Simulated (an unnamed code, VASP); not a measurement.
**Cross-check of Si25O48 (start site: Si_i (8-fold void)) between VASP and the unnamed code**

One calculation is typed for both programs; each brings its own data sets. How far apart do they land? The cell is taken from a series of runs on this material, whose earlier steps may have relaxed, scaled, displaced or heated it; both programs get it as it stands.

Method: plane waves, with VASP 6.6.1 beside it; HSE06, in the unnamed code.

**1. Set-up**

The cell holds 73 atoms: 25 Si and 48 O. Its edges and angles: a = 9.842 Å, b = 9.842 Å, c = 10.833 Å, α = 90.0°, β = 90.0°, γ = 120.0°. It derives from SiO2 (SiO2 (P3_121)). Nearest the centre at fractional (1.000, 0.173, 0.083): Si25 at 0.23 Å, O61 at 1.75 Å, O28 at 1.75 Å, O32 at 1.82 Å, O54 at 1.83 Å, O29 at 1.97 Å, O63 at 1.97 Å, Si1 at 2.64 Å. The cell carries charge +4.

As a file:

```xyz
73
Lattice="9.8422 0.0000 0.0000 -4.9211 8.5236 0.0000 0.0000 0.0000 10.8331" Properties=species:S:1:pos:R:3 pbc="T T T"
Si    1.5040    2.2655    0.0272
Si   -1.1447    2.1552    3.5028
Si   -2.7307    8.4332    1.9402
Si    1.1819    2.2778    5.5402
Si    8.5459    2.0674    9.1393
Si   -2.5639    8.4387    7.0697
Si   -1.1305    6.6009   10.8270
Si    6.1948    6.1614    3.6839
Si    0.1492    4.3176    1.6502
Si   -1.1808    6.4605    5.3508
Si   -3.5147    6.2380    8.9574
Si   -0.2382    4.4076    7.3930
Si    6.0259    2.0261    0.1591
Si    3.5532    2.1667    3.6383
Si    2.2058    8.3516    1.7826
Si    6.1418    2.4080    5.2493
Si    3.9050    1.8013    8.8764
Si    7.2764    0.1134    7.1022
Si    3.9024    6.5798   10.7019
Si    1.4056    6.0407    3.7666
Si    4.6893    4.2773    1.8152
Si    3.8132    6.4372    5.5728
Si    1.2658    6.5280    9.0044
Si    4.8361    4.2506    7.2918
Si    9.1016    1.2797    0.9044
O     0.1443    1.8300    4.3300
O     1.2101    3.7284    0.5693
O    -0.7098    2.8562    1.9692
O     1.0457    1.0686    1.2069
O     3.0123    0.8047    2.9447
O     2.5610    2.6461    4.8075
O     0.0359    1.7386   10.1670
O     0.5485    3.5365    6.2994
O    -1.1429    3.4162    8.3664
O     1.3514    1.0871    6.5994
O     3.4051    0.4646    8.1845
O     2.8433    2.0879   10.1147
O    -2.1291    5.9095    4.1573
O    -1.8182    7.8616    0.7603
O    -3.7150    7.3717    2.5759
O    -0.8458    5.3925    1.0596
O     0.8261    4.7060    3.0341
O     0.3162    6.6381    4.7597
O    -2.0995    6.0288    9.6926
O    -1.7170    7.9013    5.8158
O    -3.4430    7.2745    7.7418
O    -1.1850    5.4420    6.6161
O     0.7799    5.1154    8.4143
O     0.2856    7.0423   10.1976
O     5.0196    1.8808    4.2280
O     5.5924    3.4252    0.7498
O     3.5981    3.2728    2.4451
O     6.0062    0.8130    1.2401
O     8.3167    0.8368    2.4753
O     7.4526    2.6959    4.2760
O     5.3508    1.6340    9.6085
O     5.7199    3.7452    6.0263
O     3.9340    3.0426    7.8824
O     6.5026    1.2910    6.3429
O     8.1832    0.7886    8.3119
O     7.7210    2.0401   10.6728
O     2.8120    5.8031    4.4601
O     3.4712    8.1504    0.6026
O     1.6913    7.1028    2.5287
O     3.9423    5.5035    1.0484
O     5.6702    4.8304    2.9488
O     5.2598    6.6171    4.8982
O     2.7156    6.3153    9.6982
O     3.3015    7.8945    6.0432
O     1.3468    7.6271    7.8354
O     3.8570    5.4359    6.8272
O     5.7874    4.7964    8.4854
O     5.3131    6.9024   10.0650
```

**2. VASP: single point, HSE06**

A single point takes one fixed geometry, so differences don't come from the geometry; what else differs is listed under the comparison.

Lines of VASP's logs that name or quote its potential files are left out.

The run reads the wave functions of an earlier VASP run, which isn't shown here.

INCAR

```
SYSTEM = Si25O48
PREC = Accurate
ENCUT = 520
EDIFF = 1E-06
NELM = 100
ISMEAR = -1
SIGMA = 0.01
LREAL = Auto
ALGO = Normal
LHFCALC = .TRUE.
AEXX = 0.25
GGA = PE
HFSCREEN = 0.208
LASPH = .TRUE.
NELECT = 384
NBANDS = 243
PRECFOCK = Fast
LORBIT = 11
LWAVE = .FALSE.
LCHARG = .FALSE.
ISIF = 2
```

POSCAR

```
Si25O48
1.0
    9.8422041343      0.0000000000      0.0000000000
   -4.9211020672      8.5235988096      0.0000000000
    0.0000000000      0.0000000000     10.8330695259
Si O
25 48
Direct
    0.2857087521      0.2657948542      0.0025104366
    0.0101196706      0.2528462139      0.3233464224
    0.2172535100      0.9893929627      0.1790977668
    0.2536993922      0.2672324757      0.5114130414
    0.9895622075      0.2425512276      0.8436457616
    0.2345228819      0.9900379969      0.6526066535
    0.2723547980      0.7744272977      0.9994365541
    0.9908433050      0.7228587884      0.3400632411
    0.2684280721      0.5065418942      0.1523284120
    0.2590033902      0.7579521500      0.4939323524
    0.0088236057      0.7318510604      0.8268566570
    0.2343509244      0.5171107318      0.6824518869
    0.7311060360      0.2377102225      0.0146858092
    0.4881210373      0.2542048379      0.3358496378
    0.7140259306      0.9798218763      0.1645516809
    0.7652822206      0.2825081360      0.4845625624
    0.5024234203      0.2113315055      0.8193843755
    0.7459540827      0.0132988793      0.6556001949
    0.7824754080      0.7719501017      0.9878927211
    0.4971640931      0.7087008697      0.3476989847
    0.7273529798      0.5018143370      0.1675601030
    0.7650404063      0.7552172478      0.5144255541
    0.5115425479      0.7658720903      0.8311994121
    0.7407106312      0.4986844532      0.6731031285
    0.9998226310      0.1501412510      0.0834896867
    0.1220144380      0.2147025603      0.3997011390
    0.3416590637      0.4374263422      0.0525544589
    0.0954332579      0.3350938569      0.1817794035
    0.1689289026      0.1253637172      0.1114123328
    0.3532622781      0.0944125286      0.2718243158
    0.4154266104      0.3104406608      0.4437762550
    0.1056386219      0.2039783130      0.9385108107
    0.2631892808      0.4149104878      0.5814945362
    0.0842772497      0.4007983744      0.7723038093
    0.2010775783      0.1275446773      0.6091884007
    0.3732236692      0.0545044903      0.7555110622
    0.4113639940      0.2449494229      0.9336912673
    0.1303295618      0.6933058662      0.3837616370
    0.2764366019      0.9223348894      0.0701788688
    0.0549773007      0.8648612474      0.2377838488
    0.2303945829      0.6326592872      0.0978128088
    0.3599916824      0.5521123809      0.2800770695
    0.4215211875      0.7787876202      0.4393692551
    0.1403348882      0.7073084298      0.8947270922
    0.2890381332      0.9269887507      0.5368558177
    0.0769042644      0.8534487850      0.7146487380
    0.1988299458      0.6384617490      0.6107303361
    0.3793137895      0.6001451628      0.7767264047
    0.4421239121      0.8262167457      0.9413410503
    0.6203358161      0.2206587543      0.3902820047
    0.7691299064      0.4018442089      0.0692121535
    0.5575619639      0.3839734011      0.2257052850
    0.6579361960      0.0953773721      0.1144731365
    0.8940866941      0.0981701285      0.2284908012
    0.9153487950      0.3162856517      0.3947144590
    0.6395085511      0.1917068837      0.8869564344
    0.8008626667      0.4393976096      0.5562848222
    0.5781832438      0.3569618171      0.7276223938
    0.7364143562      0.1514589714      0.5855104478
    0.8777044755      0.0925239637      0.7672683236
    0.9041511177      0.2393494519      0.9852055158
    0.6261276379      0.6808286667      0.4117095723
    0.8307946652      0.9562126160      0.0556257578
    0.5884978189      0.8333118866      0.2334244717
    0.7233835836      0.6456747283      0.0967807847
    0.8594624522      0.5667092031      0.2722001175
    0.9225745545      0.7763307866      0.4521571624
    0.6463760080      0.7409168449      0.8952428089
    0.7985422507      0.9261937045      0.5578443797
    0.5842536300      0.8948203416      0.7232808350
    0.7107532734      0.6377473008      0.6302228811
    0.8693766286      0.5627145024      0.7832876080
    0.9447271590      0.8097989621      0.9291031333
```

KPOINTS

```
Automatic mesh
0
Gamma
1 1 1
0 0 0
```

The projector-augmented-wave data sets are Si and O (PBE family, release 64).

Launch:

```
$ export OMP_NUM_THREADS=3
$ mpirun -np 1 vasp_gam
```

Numbers of over 12 decimals in the logs are rounded to 6 here.

What it wrote:

```text
[banner, memory and clock lines left out]
running    1 mpi-ranks, on    1 nodes
[...]
Offloading initialized ...    1 GPUs detected
[...]
LDA part: xc-table for (Slater+PW92), standard interpolation
 found WAVECAR, reading the header
 POSCAR, INCAR and KPOINTS ok, starting setup
[...]
reading WAVECAR
 the WAVECAR file was read successfully
 initial charge from wavefunction
 entering main loop
       N       E                     dE             d eps       ncg     rms          rms(c)
DAV:   1    -0.716770456834E+03   -0.71677E+03   -0.11614E+01   556   0.877E+00    0.159E+01
DAV:   2    -0.716858576875E+03   -0.88120E-01   -0.47987E-01   564   0.149E+00    0.114E+01
DAV:   3    -0.716819302325E+03    0.39275E-01   -0.41695E-02   572   0.458E-01    0.684E+00
DAV:   4    -0.716810604992E+03    0.86973E-02   -0.15240E-02   564   0.263E-01    0.391E+00
[...]
DAV:  12    -0.716806527832E+03    0.31459E-05   -0.21128E-06   372   0.832E-03    0.446E-02
DAV:  13    -0.716806526155E+03    0.16766E-05   -0.16456E-06   380   0.662E-03    0.258E-02
DAV:  14    -0.716806525220E+03    0.93472E-06   -0.90470E-07   364   0.511E-03
   1 F= -.71680653E+03 E0= -.71680653E+03  d E =-.128006E-11
```

OUTCAR, selected parts (step 2):

```text
  Total      -33.5049394    -35.5650571    -37.2828461      1.7252706      0.8359032      1.4199826
  in kB      -59.0680345    -62.6999498    -65.7283518      3.0415917      1.4736681      2.5033795
  external PRESSURE =     -62.4987787 kB  Pullay stress =       0.0000000 kB

 POSITION                                       TOTAL-FORCE (eV/Angst)
 -----------------------------------------------------------------------------------
      1.50400      2.26553      0.02720         0.048238      0.009602     -0.044409
     -1.14468      2.15516      3.50283        -0.019600     -0.000987     -0.003826
     -2.73065      8.43319      1.94018         0.010914      0.050144     -0.005280
      1.18188      2.27778      5.54017        -0.015705      0.015279     -0.008108
      8.54585      2.06741      9.13927         0.010934      0.017453      0.003859
     -2.56386      8.43869      7.06973        -0.012029      0.005842      0.011991
     -1.13046      6.60091     10.82697        -0.019476      0.003963      0.040545
      6.19482      6.16136      3.68393        -0.012032     -0.017441     -0.013583
      0.14918      4.31756      1.65018        -0.019163     -0.009082     -0.000202
     -1.18080      6.46048      5.35080         0.028026      0.007931     -0.000748
     -3.51467      6.23800      8.95740         0.020567      0.003441      0.014209
     -0.23823      4.40764      7.39305        -0.008380     -0.027630      0.029391
      6.02590      2.02615      0.15909         0.017391      0.012374      0.000781
      3.55322      2.16674      3.63828        -0.006043     -0.040562     -0.011300
[...]
-----------------------------------------------------------------------------------
    total drift:                                0.006707     -0.000679      0.001456

  FREE ENERGIE OF THE ION-ELECTRON SYSTEM (eV)
  ---------------------------------------------------
  free  energy   TOTEN  =      -716.8065252204 eV

  energy  without entropy=     -716.8065252204  energy(sigma->0) =     -716.80652522

[... 3 further parts left out ...]
[key lines of the parts left out:]
E-fermi :   0.6234
```

The run ends at a pressure of -6.25 GPa, with forces up to 0.068 eV/Å.

(Continued in part 2 of 2.)

[Lines on the potential files, build, host, timing and source positions are cut from VASP's logs without a mark.]

[Logs are printed without paths, hosts, clocks, repeated set-up lines and the standing remarks that a program may print on its own settings, such as how far it seeks lower states.]

[Hosts, paths, dates, database ids (printed as entryN), source tags and the programs' standing remarks are cut or masked in the printed files.]

[VASP runs that did not converge can be left out without a line of their own.]
